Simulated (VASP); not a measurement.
# TeAs (P4/mmm) in VASP: relaxation of cell and atoms with PBE

Aim: the relaxation of cell and atoms of TeAs with PBE.

Program: VASP 6.6.1. These are calculated values, not measurements. Logs are shortened: lines on timing, memory, paths and dates and some standing lists are left out, and cuts for length are marked.

### 1 The cell of the first run

It takes space group P4/mmm (No. 123, tetragonal). The conventional cell has a = 3.750 Å, b = 3.750 Å, c = 4.441 Å, α = 90.00°, β = 90.00°, γ = 90.00°. Te (site symmetry 4/mmm) has 8 As at 3.46 Å and 6 Te at 3.75 to 4.44 Å within 4.5 Å. Within 4.5 Å of As (site symmetry 4/mmm) lie 8 Te at 3.46 Å and 6 As at 3.75 to 4.44 Å.

The cell was generated, and may not be a known phase.

### 2 Relaxation of cell and atoms, PBE

INCAR

```
SYSTEM = TeAs
PREC = Accurate
ENCUT = 500
EDIFF = 1E-7
ISMEAR = 0
SIGMA = 0.1
LREAL = .FALSE.
LASPH = .TRUE.
NELM = 120
ALGO = Normal
ISIF = 3
LWAVE = .FALSE.
LCHARG = .FALSE.
GGA = PE
IBRION = 2
NSW = 90
EDIFFG = -0.04
GGA_COMPAT = .FALSE.
NELMIN = 4
```

KPOINTS

```
Automatic mesh
0
G
  4 4 4
  0 0 0
```

POSCAR

```
TeAs
1.0
    3.7500198300      0.0000000000      0.0000000000
    0.0000000000      3.7500198300      0.0000000000
    0.0000000000      0.0000000000      4.4407831700
Te As
1 1
Direct
    0.0000000000      0.0000000000      0.0000000000
    0.5000000000      0.5000000000      0.5000000000
```

Potentials or basis: VASP PAW PBE potentials, release 64 (Te, As).

Started as:

```bash
cat potpaw_PBE.64/Te/POTCAR potpaw_PBE.64/As/POTCAR > POTCAR
mpirun -np 1 vasp_std > vasp.out
```

OUTCAR:

```text
SYSTEM = TeAs
   PREC = Accurate
   ENCUT = 500
   EDIFF = 1E-7
   ISMEAR = 0
   LREAL = .FALSE.
   LASPH = .TRUE.
   NELM = 120
   ISIF = 3
   GGA = PE
   IBRION = 2
   NSW = 90
   EDIFFG = -0.04
   NELMIN = 4

 ion  position               nearest neighbor table
   1  0.000  0.000  0.000-
   2  0.500  0.500  0.500-

  LATTYP: Found a simple tetragonal cell.
 ALAT       =     3.7500198300
 C/A-ratio  =     1.1842025833

  Lattice vectors:

 A1 = (   3.7500198300,   0.0000000000,   0.0000000000)
 A2 = (   0.0000000000,   3.7500198300,   0.0000000000)
 A3 = (   0.0000000000,   0.0000000000,   4.4407831700)

Analysis of symmetry for initial positions (statically):
=====================================================================
 Subroutine PRICEL returns:
 Original cell was already a primitive cell.

 Routine SETGRP: Setting up the symmetry group for a
 simple tetragonal supercell.

 Subroutine GETGRP returns: Found 16 space group operations
 (whereof 16 operations were pure point group operations)
 out of a pool of 16 trial point group operations.

The static configuration has the point symmetry D_4h.

Analysis of symmetry for dynamics (positions and initial velocities):
=====================================================================
 Subroutine PRICEL returns:
 Original cell was already a primitive cell.

 Routine SETGRP: Setting up the symmetry group for a
 simple tetragonal supercell.

 Subroutine GETGRP returns: Found 16 space group operations
 (whereof 16 operations were pure point group operations)
 out of a pool of 16 trial point group operations.

The dynamic configuration has the point symmetry D_4h.

 Subroutine INISYM returns: Found 16 space group operations
 (whereof 16 operations are pure point group operations),
 and found     1 'primitive' translations

----------------------------------------------------------------------------------------

                                     Primitive cell

  volume of cell :      62.4492

  direct lattice vectors                    reciprocal lattice vectors
     3.750019830  0.000000000  0.000000000     0.266665257  0.000000000  0.000000000
     0.000000000  3.750019830  0.000000000     0.000000000  0.266665257  0.000000000
     0.000000000  0.000000000  4.440783170     0.000000000  0.000000000  0.225185505

  length of vectors
     3.750019830  3.750019830  4.440783170     0.266665257  0.266665257  0.225185505

  position of ions in fractional coordinates (direct lattice)
     0.000000000  0.000000000  0.000000000
     0.500000000  0.500000000  0.500000000

  ion indices of the primitive-cell ions
   primitive index   ion index
                 1           1
                 2           2

----------------------------------------------------------------------------------------

 KPOINTS: Automatic mesh

Automatic generation of k-mesh.
 Grid dimensions read from file:
 generate k-points for:    4    4    4

 Generating k-lattice:

  Cartesian coordinates                     Fractional coordinates (reciprocal lattice)
     0.066666314  0.000000000  0.000000000     0.250000000  0.000000000  0.000000000
     0.000000000  0.066666314  0.000000000     0.000000000  0.250000000  0.000000000
     0.000000000  0.000000000  0.056296376     0.000000000  0.000000000  0.250000000

  Length of vectors
     0.066666314  0.066666314  0.056296376

  Shift w.r.t. Gamma in fractional coordinates (k-lattice)
     0.000000000  0.000000000  0.000000000

 Subroutine IBZKPT returns following result:
 ===========================================

 Found     18 irreducible k-points:

 Following reciprocal coordinates:
            Coordinates               Weight
  0.000000  0.000000  0.000000      1.000000
  0.250000  0.000000  0.000000      4.000000
  0.500000  0.000000  0.000000      2.000000
  0.250000  0.250000  0.000000      4.000000
  0.500000  0.250000  0.000000      4.000000
  0.500000  0.500000  0.000000      1.000000
[... 10 lines left out ...]
  0.500000  0.250000  0.500000      4.000000
  0.500000  0.500000  0.500000      1.000000
   k-points           NKPTS =     18   k-points in BZ     NKDIM =     18   number of bands    NBANDS=      9
   number of dos      NEDOS =    301   number of ions     NIONS =      2
   total plane-waves  NPLWV =  25088
   dimension x,y,z NGX =    28 NGY =   28 NGZ =   32
   dimension x,y,z NGXF=    56 NGYF=   56 NGZF=   64
   ions per type =               1   1
   NGX,Y,Z   is equivalent  to a cutoff of  12.41, 12.41, 11.98 a.u.
   NGXF,Y,Z  is equivalent  to a cutoff of  24.83, 24.83, 23.96 a.u.
 SYSTEM =  TeAs
   PREC   = accura    normal or accurate (medium, high low for compatibility)
   ISTART =      0    job   : 0-new  1-cont  2-samecut
   ICHARG =      2    charge: 1-file 2-atom 10-const
   ISPIN  =      1    spin polarized calculation?
   LNONCOLLINEAR =      F non collinear calculations
   LSORBIT =      F    spin-orbit coupling
   LASPH  =      T    aspherical Exc in radial PAW
   ENCUT  =  500.0 eV  36.75 Ry    6.06 a.u.   6.84  6.84  8.10*2*pi/ulx,y,z
   NELM   =    120;   NELMIN=  4; NELMDL= -5     # of ELM steps
   EDIFF  = 0.1E-06   stopping-criterion for ELM
   LREAL  =      F    real-space projection
   EDIFFG = -.4E-01   stopping-criterion for IOM
   NSW    =     90    number of steps for IOM
   IBRION =      2    ionic relax: 0-MD 1-quasi-New 2-CG
   NFREE  =      1    steps in history (QN), initial steepest desc. (CG)
   ISIF   =      3    stress and relaxation
   ISYM   =      2    0-nonsym 1-usesym 2-fastsym
   POTIM  = 0.5000    time-step for ionic-motion
   TEBEG  =    0.0;   TEEND  =   0.0 temperature during run
   PSTRESS=    0.0 pullay stress
   NELECT =      11.0000    total number of electrons
   NUPDOWN=      -1.0000    fix difference up-down
   EMIN   =  10.00;   EMAX   =-10.00  energy-range for DOS
   EFERMI =   0.00;   METHOD = LEGACY
   ISMEAR =     0;   SIGMA  =   0.10  broadening in eV -4-tet -1-fermi 0-gaus
   EFERMI_NEDOS =   21; number of points for ismear=-14 and -15
   IALGO  =     38    algorithm
   IMIX   =      4    mixing-type and parameters
     AMIX     =   0.40;   BMIX     =  1.00
     AMIX_MAG =   1.60;   BMIX_MAG =  1.00
  volume/ion in A,a.u.               =      31.22       210.71
  Fermi-wavevector in a.u.,A,eV,Ry     =   0.917692  1.734186 11.458257  0.842158
  Thomas-Fermi vector in A             =   2.042689
   LORBIT       =      0    0 simple, 1 ext, 2 COOP (PROOUT), +10 PAW based schemes
   GGA     = PE    functional components
   LHFCALC =     F    Hartree Fock is set to
   AEXX    =    0.0000 exact exchange contribution
   IVDW    =     0    specifies the selected vdW correction
   LEPSILON=     F    determine dielectric tensor
   LRPA    =     F    only Hartree local field effects (RPA)
 conjugate gradient relaxation of ions
 non-spin polarized calculation
 Gauss-broadening in eV      SIGMA  =   0.10
  energy-cutoff  :      500.00
  volume of cell :       62.45
 maximum number of plane-waves:      1616
 NGX is ok and might be reduce to    28
   NGX = 13   NGY = 13   NGZ = 17

--------------------------------------- Ionic step        1  -------------------------------------------

 number of electron      11.0000000 magnetization

 Free energy of the ion-electron system (eV)
  ---------------------------------------------------
  ext. energy  EPLUGINS =         0.00000000
  ---------------------------------------------------
  free energy    TOTEN  =        -6.42108707 eV

  energy without entropy =       -6.42055999  energy(sigma->0) =       -6.42082353

 E-fermi :   4.1949     XC(G=0):  -9.1989

 val. band max:        4.0296419003   @ k =   0.5000   0.2500   0.0000
 cond. band min:       4.3361331533   @ k =   0.0000   0.0000   0.5000
 fundamental gap:      0.3064912530
 Fermi energy:         4.1949449031

 k-point     1 :       0.0000    0.0000    0.0000
  band No.  band energies     occupation
      1      -8.2493      2.00000
      2      -4.5919      2.00000
      3       1.1307      2.00000
      4       3.0581      2.00000
      5       3.0581      2.00000
      6       6.9113      0.00000
      7       6.9348      0.00000
      8       6.9348      0.00000
      9       8.1732      0.00000

 k-point     2 :       0.2500    0.0000    0.0000
  band No.  band energies     occupation
      1      -7.7412      2.00000
      2      -4.9737      2.00000
      3       1.7249      2.00000
      4       1.8543      2.00000
      5       3.5769      2.00000
      6       4.7766      0.00000
      7       5.7061      0.00000
      8       6.4213      0.00000
      9       9.0085      0.00000
[... 392 lines left out ...]
 POSITION                                       TOTAL-FORCE (eV/Angst)
 -----------------------------------------------------------------------------------
      0.00000      0.00000      0.00000         0.000000     -0.000000      0.000000
      1.73291      1.73291      1.99910        -0.000000      0.000000      0.000000
 -----------------------------------------------------------------------------------
    total drift:                                0.000000      0.000000      0.000000

  FREE ENERGIE OF THE ION-ELECTRON SYSTEM (eV)
  ---------------------------------------------------
  free  energy   TOTEN  =        -7.0304195064 eV

  energy  without entropy=       -7.0289219190  energy(sigma->0) =       -7.02967071

--------------------------------------- Ionic step        7  -------------------------------------------

 number of electron      10.9999997 magnetization

 Free energy of the ion-electron system (eV)
  ---------------------------------------------------
  ext. energy  EPLUGINS =         0.00000000
  ---------------------------------------------------
  free energy    TOTEN  =        -7.03061711 eV

  energy without entropy =       -7.02900580  energy(sigma->0) =       -7.02981145

 E-fermi :   7.3990     XC(G=0): -10.3533

 val. band max:        7.3120822683   @ k =   0.0000   0.0000   0.5000
 cond. band min:       7.4916341806   @ k =   0.0000   0.0000   0.5000
 fundamental gap:      0.1795519123
 Fermi energy:         7.3990360042

 k-point     1 :       0.0000    0.0000    0.0000
  band No.  band energies     occupation
      1      -7.0587      2.00000
      2      -0.8357      2.00000
      3       3.2592      2.00000
      4       5.5391      2.00000
      5       5.5391      2.00000
      6      10.4408      0.00000
      7      11.3780      0.00000
      8      11.5068      0.00000
      9      11.5068      0.00000

 k-point     2 :       0.2500    0.0000    0.0000
  band No.  band energies     occupation
      1      -6.3453      2.00000
      2      -1.7421      2.00000
      3       4.0280      2.00000
      4       4.1599      2.00000
      5       6.2545      2.00000
      6       8.7219      0.00000
      7       9.4232      0.00000
      8      10.5729      0.00000
      9      11.3867      0.00000
[... 212 lines left out ...]
 POSITION                                       TOTAL-FORCE (eV/Angst)
 -----------------------------------------------------------------------------------
      0.00000      3.45874      3.98897        -0.000000     -0.000000      0.000000
      1.72937      1.72937      1.99448         0.000000      0.000000      0.000000
 -----------------------------------------------------------------------------------
    total drift:                                0.000000      0.000000      0.000000

  FREE ENERGIE OF THE ION-ELECTRON SYSTEM (eV)
  ---------------------------------------------------
  free  energy   TOTEN  =        -7.0306171068 eV

  energy  without entropy=       -7.0290057956  energy(sigma->0) =       -7.02981145

 reached required accuracy - stopping structural energy minimisation
```

Run time: 44 s. Hardware: 1 thread of Intel Xeon 8481C, shared host; peak memory 0.18 GiB.

Results:

```yaml
Free_energy: -7.0306 eV
Relaxed_volume: 23.86 Å³/atom
Relaxed_cell: a = 3.459 Å, b = 3.459 Å, c = 3.989 Å, α = 90.00°, β = 90.00°, γ = 90.00°
Space_group_after_relaxing_to_0.1_Å: P4/mmm (No. 123)
Energy_gained_by_relaxing: 304.8 meV/atom
Ionic_steps: 7
Pressure_after_relaxing: 0.1 GPa
Band_gap_on_the_k_mesh: zero (an odd number of electrons rules out a gap without spin polarisation)
```

The path:
| step | energy change (eV) | largest force (eV/Å) | pressure (GPa) | volume (Å³) |
| --- | --- | --- | --- | --- |
| 1 | 0.0000 | 0.0000 | -10.11 | 62.45 |
| 2 | -0.5979 | 0.0000 | 2.49 | 46.27 |
| 3 | -0.6092 | 0.0000 | 0.09 | 47.74 |
| 4 | -0.6089 | 0.0000 | -0.31 | 48.01 |
| 5 | -0.6093 | 0.0000 | -0.32 | 48.02 |
| 6 | -0.6093 | 0.0000 | -0.33 | 48.03 |
| 7 | -0.6095 | 0.0000 | 0.13 | 47.72 |

Final structure:
```xyz
2
Lattice="3.4587 0.0000 0.0000 0.0000 3.4587 0.0000 0.0000 0.0000 3.9890" Properties=species:S:1:pos:R:3 pbc="T T T"
Te    0.0000    3.4587    3.9890
As    1.7294    1.7294    1.9945
```

Levels at points of the mesh, in eV from the Fermi level:
```csv
k point,band 3,band 4,band 5,band 6,band 7,band 8
"(0.00, 0.00, 0.00)",-4.14,-1.86,-1.86,3.04,3.98,4.11
"(0.50, 0.00, 0.00)",-2.55,-1.50,-1.38,-0.92,0.67,0.98
"(0.50, 0.50, 0.00)",-6.02,-6.02,-0.10,0.18,1.50,1.50
"(0.00, 0.00, 0.50)",-0.93,-0.09,0.09,0.09,0.53,0.53
"(0.50, 0.00, 0.50)",-6.49,-6.21,1.22,1.43,3.19,3.40
"(0.50, 0.50, 0.50)",-4.08,-4.08,-3.18,-3.18,-3.06,-2.58
```

Caveat: the k points lie up to 0.45 Å⁻¹ apart in the final cell, too coarse for converged energies and pressures of a metal; the volume moved by over 15 % at a fixed basis, so the end points are rough; spin-orbit coupling is left out, which moves the levels of the heavy elements; an odd number of electrons without spin polarisation forces a metal; a magnetic or distorted state may lie lower.

The gap in the log of VASP goes by the Fermi energy; the results here count the filled bands.